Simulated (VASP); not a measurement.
# Na in VASP: electric field gradients with PBEsol

Aim: the electric field gradients of Na with PBEsol.

All numbers are computed with VASP 6.6.1; they aren't measurements. Logs are shortened: lines on timing, memory, paths and dates and some standing lists are left out, and cuts for length are marked.

### 1 The cell of the first run

The cell holds a slab with vacuum, 12 atoms: a = 6.056 Å, b = 6.056 Å, c = 26.597 Å, α = 90.00°, β = 90.00°, γ = 60.00°.

### 2 Electric field gradients, PBEsol

File INCAR:

```
SYSTEM = Na
PREC     = Accurate       ! precision mode
ENCUT    = 520            ! plane-wave cutoff, eV
EDIFF    = 1E-8           ! SCF threshold, eV
ISMEAR   = -1             ! smearing method
SIGMA    = 0.05           ! smearing width, eV
LREAL    = .FALSE.        ! projectors in reciprocal space
LASPH    = .TRUE.         ! aspherical terms in the spheres
NELM     = 100            ! most SCF steps
ALGO     = Normal         ! electronic algorithm
ISIF     = 2              ! what is computed and relaxed
LWAVE    = .FALSE.        ! write WAVECAR
LCHARG   = .FALSE.        ! write CHGCAR
GGA      = PS             ! functional
LEFG     = .TRUE.       
NBANDS   = 54             ! bands
```

File KPOINTS:

```
regular mesh
0
G
  6 6 1
  0 0 0
```

File POSCAR:

```
Na
1.0
    6.0556624741      0.0000000000      0.0000000000
    3.0278312370      5.2443575393      0.0000000000
    0.0000000000      0.0000000000     26.5971761897
Na
12
Direct
    0.0000000000      0.0000000000      0.7556131540
    0.3333333330      0.3333333330      0.7091380350
    0.6666666670      0.6666666670      0.6626629160
    0.0000000000      0.0000000000      0.6161877970
    0.3333333330      0.3333333330      0.5697126780
    0.6666666670      0.6666666670      0.5232375590
    0.0000000000      0.0000000000      0.4767624410
    0.3333333330      0.3333333330      0.4302873220
    0.6666666670      0.6666666670      0.3838122030
    0.0000000000      0.0000000000      0.3373370840
    0.3333333330      0.3333333330      0.2908619650
    0.6666666670      0.6666666670      0.2443868460
```

Potentials or basis: VASP PAW PBE potentials, release 64 (Na_pv).

Started as:

```sh
> cat potpaw_PBE.64/Na_pv/POTCAR > POTCAR
> mpirun -np 1 vasp_std > vasp.out
```

OUTCAR:

```text
SYSTEM = Na
   PREC = Accurate
   ENCUT = 520
   EDIFF = 1E-8
   ISMEAR = -1
   LREAL = .FALSE.
   LASPH = .TRUE.
   NELM = 100
   ISIF = 2
   GGA = PS

 ion  position               nearest neighbor table
   1  0.000  0.000  0.756-
   2  0.333  0.333  0.709-
   3  0.667  0.667  0.663-
   4  0.000  0.000  0.616-
   5  0.333  0.333  0.570-
   6  0.667  0.667  0.523-
   7  0.000  0.000  0.477-
   8  0.333  0.333  0.430-
   9  0.667  0.667  0.384-
  10  0.000  0.000  0.337-
  11  0.333  0.333  0.291-
  12  0.667  0.667  0.244-

  LATTYP: Found a hexagonal cell.
 ALAT       =     6.0556624741
 C/A-ratio  =     4.3921166848

  Lattice vectors:

 A1 = (  -3.0278312370,  -5.2443575393,   0.0000000000)
 A2 = (   6.0556624741,   0.0000000000,   0.0000000000)
 A3 = (   0.0000000000,   0.0000000000,  26.5971761897)

Analysis of symmetry for initial positions (statically):
=====================================================================
 Subroutine PRICEL returns:
 Original cell was already a primitive cell.

 Routine SETGRP: Setting up the symmetry group for a
 hexagonal supercell.

 Subroutine GETGRP returns: Found 12 space group operations
 (whereof  6 operations were pure point group operations)
 out of a pool of 24 trial point group operations.

The static configuration has the point symmetry C_3v.
 The point group associated with its full space group is D_3d.

Analysis of symmetry for dynamics (positions and initial velocities):
=====================================================================
 Subroutine PRICEL returns:
 Original cell was already a primitive cell.

 Routine SETGRP: Setting up the symmetry group for a
 hexagonal supercell.

 Subroutine GETGRP returns: Found 12 space group operations
 (whereof  6 operations were pure point group operations)
 out of a pool of 24 trial point group operations.

The dynamic configuration has the point symmetry C_3v.
 The point group associated with its full space group is D_3d.

 Subroutine INISYM returns: Found 12 space group operations
 (whereof  6 operations are pure point group operations),
 and found     1 'primitive' translations

----------------------------------------------------------------------------------------

                                     Primitive cell

  volume of cell :     844.6747

  direct lattice vectors                    reciprocal lattice vectors
     6.055662474  0.000000000  0.000000000     0.165134699 -0.095340563  0.000000000
     3.027831237  5.244357539  0.000000000     0.000000000  0.190681126  0.000000000
     0.000000000  0.000000000 26.597176190     0.000000000  0.000000000  0.037597976

  length of vectors
     6.055662474  6.055662474 26.597176190     0.190681126  0.190681126  0.037597976

  position of ions in fractional coordinates (direct lattice)
     0.000000000  0.000000000  0.755613154
     0.333333333  0.333333333  0.709138035
     0.666666667  0.666666667  0.662662916
     0.000000000  0.000000000  0.616187797
     0.333333333  0.333333333  0.569712678
     0.666666667  0.666666667  0.523237559
     0.000000000  0.000000000  0.476762441
     0.333333333  0.333333333  0.430287322
     0.666666667  0.666666667  0.383812203
     0.000000000  0.000000000  0.337337084
     0.333333333  0.333333333  0.290861965
     0.666666667  0.666666667  0.244386846

  ion indices of the primitive-cell ions
   primitive index   ion index
                 1           1
                 2           2
                 3           3
                 4           4
                 5           5
                 6           6
                 7           7
                 8           8
                 9           9
                10          10
                11          11
                12          12

----------------------------------------------------------------------------------------

 KPOINTS: regular mesh

Automatic generation of k-mesh.
 Grid dimensions read from file:
 generate k-points for:    6    6    1

 Generating k-lattice:
[... 40 lines left out ...]
   LSORBIT =      F    spin-orbit coupling
   LASPH  =      T    aspherical Exc in radial PAW
   ENCUT  =  520.0 eV  38.22 Ry    6.18 a.u.  11.26 11.26 49.45*2*pi/ulx,y,z
   NELM   =    100;   NELMIN=  2; NELMDL= -5     # of ELM steps
   EDIFF  = 0.1E-07   stopping-criterion for ELM
   LREAL  =      F    real-space projection
   EDIFFG = 0.1E-06   stopping-criterion for IOM
   NSW    =      0    number of steps for IOM
   IBRION =     -1    ionic relax: 0-MD 1-quasi-New 2-CG
   NFREE  =      0    steps in history (QN), initial steepest desc. (CG)
   ISIF   =      2    stress and relaxation
   ISYM   =      2    0-nonsym 1-usesym 2-fastsym
   POTIM  = 0.5000    time-step for ionic-motion
   TEBEG  =    0.0;   TEEND  =   0.0 temperature during run
   PSTRESS=    0.0 pullay stress
   NELECT =      84.0000    total number of electrons
   NUPDOWN=      -1.0000    fix difference up-down
   EMIN   =  10.00;   EMAX   =-10.00  energy-range for DOS
   EFERMI =   0.00;   METHOD = LEGACY
   ISMEAR =    -1;   SIGMA  =   0.05  broadening in eV -4-tet -1-fermi 0-gaus
   EFERMI_NEDOS =   21; number of points for ismear=-14 and -15
   IALGO  =     38    algorithm
   IMIX   =      4    mixing-type and parameters
     AMIX     =   0.40;   BMIX     =  1.00
     AMIX_MAG =   1.60;   BMIX_MAG =  1.00
  volume/ion in A,a.u.               =      70.39       475.01
  Fermi-wavevector in a.u.,A,eV,Ry     =   0.758469  1.433299  7.827104  0.575276
  Thomas-Fermi vector in A             =   1.857047
   LORBIT       =      0    0 simple, 1 ext, 2 COOP (PROOUT), +10 PAW based schemes
   GGA     = PS    functional components
   LHFCALC =     F    Hartree Fock is set to
   AEXX    =    0.0000 exact exchange contribution
   IVDW    =     0    specifies the selected vdW correction
   LEPSILON=     F    determine dielectric tensor
   LRPA    =     F    only Hartree local field effects (RPA)
 non-spin polarized calculation
  energy-cutoff  :      520.00
  volume of cell :      844.67
 maximum number of plane-waves:     22809
 NGX is ok and might be reduce to    48
   NGX = 23   NGY = 23   NGZ = 99

 number of electron      83.9999972 magnetization

 Free energy of the ion-electron system (eV)
  ---------------------------------------------------
  ext. energy  EPLUGINS =         0.00000000
  ---------------------------------------------------
  free energy    TOTEN  =       -15.62024123 eV

  energy without entropy =      -15.56209097  energy(sigma->0) =      -15.59116610

 E-fermi :  -1.0352     XC(G=0):  -4.1593

 val. band max:       -1.1111148051   @ k =   0.1667   0.0000   0.0000
 cond. band min:      -0.9927828583   @ k =   0.5000   0.1667   0.0000
 fundamental gap:      0.1183319469
 Fermi energy:        -1.0351701521

 k-point     1 :       0.0000    0.0000    0.0000
  band No.  band energies     occupation
      1     -26.4041      2.00000
      2     -26.4041      2.00000
      3     -26.3964      2.00000
      4     -26.3964      2.00000
      5     -26.3964      2.00000
      6     -26.3964      2.00000
[... 388 lines left out ...]
     53       1.4924      0.00000
     54       1.5855      0.00000

------------------------ aborting loop because EDIFF is reached ----------------------------------------

  FORCE on cell =-STRESS in cart. coord.  units (eV):
  Direction    XX          YY          ZZ          XY          YZ          ZX
  --------------------------------------------------------------------------------------
  -------------------------------------------------------------------------------------
  Total       -2.1201696     -2.1201696     -1.6413399      0.0000000      0.0000000      0.0000000
  in kB       -4.0215336     -4.0215336     -3.1132904      0.0000000      0.0000000      0.0000000
  external PRESSURE =      -3.7187858 kB  Pullay stress =       0.0000000 kB

 VOLUME and BASIS-vectors are now :
 -----------------------------------------------------------------------------
  energy-cutoff  :      520.00
  volume of cell :      844.67
      direct lattice vectors                 reciprocal lattice vectors
     6.055662474  0.000000000  0.000000000     0.165134699 -0.095340563  0.000000000
     3.027831237  5.244357539  0.000000000     0.000000000  0.190681126  0.000000000
     0.000000000  0.000000000 26.597176190     0.000000000  0.000000000  0.037597976

 POSITION                                       TOTAL-FORCE (eV/Angst)
 -----------------------------------------------------------------------------------
      0.00000      0.00000     20.09718         0.000000      0.000000     -0.105138
      3.02783      1.74812     18.86107        -0.000000      0.000000     -0.064481
      6.05566      3.49624     17.62496         0.000000      0.000000      0.057248
      0.00000      0.00000     16.38886         0.000000      0.000000      0.015003
      3.02783      1.74812     15.15275         0.000000     -0.000000     -0.008112
      6.05566      3.49624     13.91664         0.000000      0.000000     -0.002585
      0.00000      0.00000     12.68053        -0.000000      0.000000      0.002585
      3.02783      1.74812     11.44443        -0.000000      0.000000      0.008112
      6.05566      3.49624     10.20832        -0.000000     -0.000000     -0.015003
      0.00000      0.00000      8.97221        -0.000000     -0.000000     -0.057248
      3.02783      1.74812      7.73611         0.000000     -0.000000      0.064481
      6.05566      3.49624      6.50000        -0.000000     -0.000000      0.105138
 -----------------------------------------------------------------------------------
    total drift:                               -0.000000     -0.000000      0.000001

  FREE ENERGIE OF THE ION-ELECTRON SYSTEM (eV)
  ---------------------------------------------------
  free  energy   TOTEN  =       -15.6202412312 eV

  energy  without entropy=      -15.5620909684  energy(sigma->0) =      -15.59116610

 Electric field gradients (V/A^2)
---------------------------------------------------------------------
 ion       V_xx      V_yy      V_zz      V_xy      V_xz      V_yz
---------------------------------------------------------------------
   1      -0.653    -0.658     1.310     0.005     0.000     0.000
   2      -1.265    -1.270     2.535     0.004     0.000     0.000
   3      -0.236    -0.242     0.478     0.005     0.000     0.000
   4       0.711     0.706    -1.418     0.004     0.000     0.000
   5      -0.186    -0.191     0.377     0.005     0.000     0.000
   6       0.238     0.232    -0.470     0.005     0.000     0.000
   7       0.238     0.232    -0.470     0.005     0.000     0.000
   8      -0.186    -0.191     0.377     0.005     0.000     0.000
   9       0.711     0.706    -1.418     0.004     0.000     0.000
  10      -0.236    -0.242     0.478     0.005     0.000     0.000
  11      -1.265    -1.270     2.535     0.004     0.000     0.000
  12      -0.653    -0.658     1.310     0.005     0.000     0.000
---------------------------------------------------------------------

 Electric field gradients after diagonalization (V/A^2)
 (convention: |V_zz| > |V_xx| > |V_yy|)
----------------------------------------------------------------------
 ion       V_xx      V_yy      V_zz     asymmetry (V_yy - V_xx)/ V_zz
----------------------------------------------------------------------
   1      -0.660    -0.650     1.310       0.008
   2      -1.273    -1.262     2.535       0.004
   3      -0.244    -0.233     0.478       0.023
   4       0.714     0.704    -1.418       0.007
   5      -0.194    -0.183     0.377       0.029
   6       0.240     0.230    -0.470       0.022
   7       0.240     0.230    -0.470       0.022
   8      -0.194    -0.183     0.377       0.029
   9       0.714     0.704    -1.418       0.007
  10      -0.244    -0.233     0.478       0.023
  11      -1.273    -1.262     2.535       0.004
  12      -0.660    -0.650     1.310       0.008
----------------------------------------------------------------------

           NMR quadrupolar parameters

 Cq : quadrupolar parameter    Cq=e*Q*V_zz/h
 eta: asymmetry parameters     (V_yy - V_xx)/ V_zz
 Q  : nuclear electric quadrupole moment in mb (millibarn)
----------------------------------------------------------------------
 ion       Cq(MHz)       eta       Q (mb)
----------------------------------------------------------------------
   1       0.003       0.008       1.000
   2       0.006       0.004       1.000
   3       0.001       0.023       1.000
   4      -0.003       0.007       1.000
   5       0.001       0.029       1.000
   6      -0.001       0.022       1.000
   7      -0.001       0.022       1.000
   8       0.001       0.029       1.000
   9      -0.003       0.007       1.000
  10       0.001       0.023       1.000
  11       0.006       0.004       1.000
  12       0.003       0.008       1.000
----------------------------------------------------------------------
```

It took 8.3 min on 1 thread of Intel Xeon Platinum 8259CL at 2.50GHz (Skylake/Cascade Lake), shared host; peak memory 0.95 GiB.

Results:

```
Free energy                             : -15.6202 eV
Largest force                           : 0.105 eV/Å
Band gap on the k mesh                  : zero (bands 42 and 43 overlap by 0.92 eV)
Largest electric field gradient by atom : Na +1.3, +2.5, +0.5, -1.4, +0.4, -0.5 (each value once) V/Å²
```

Forces in eV/Å, atoms in the order of the input:
```
Na   0.000  0.000 -0.105
Na   0.000  0.000 -0.064
Na   0.000  0.000  0.057
Na   0.000  0.000  0.015
Na   0.000  0.000 -0.008
Na   0.000  0.000 -0.003
Na   0.000  0.000  0.003
Na   0.000  0.000  0.008
Na   0.000  0.000 -0.015
Na   0.000  0.000 -0.057
Na   0.000  0.000  0.064
Na   0.000  0.000  0.105
```

Electric field gradients, principal values (V/Å²):
| atom | least | middle | greatest (by size) |
| --- | --- | --- | --- |
| 1 Na | -0.650 | -0.660 | 1.310 |
| 2 Na | -1.262 | -1.273 | 2.535 |
| 3 Na | -0.233 | -0.244 | 0.478 |
| 4 Na | 0.704 | 0.714 | -1.418 |
| 5 Na | -0.183 | -0.194 | 0.377 |
| 6 Na | 0.230 | 0.240 | -0.470 |
| 7 Na | 0.230 | 0.240 | -0.470 |
| 8 Na | -0.183 | -0.194 | 0.377 |
| 9 Na | 0.704 | 0.714 | -1.418 |
| 10 Na | -0.233 | -0.244 | 0.478 |
| 11 Na | -1.262 | -1.273 | 2.535 |
| 12 Na | -0.650 | -0.660 | 1.310 |

Caveat: there is no dipole correction, which matters where the two faces differ; without QUAD_EFG the Cq values of the log hold for a quadrupole moment of 1 mb, not for the nuclei; the PAW data sets were made with another functional, which shifts forces and pressure a little.

The gap in the log of VASP goes by the Fermi energy; the results here count the filled bands.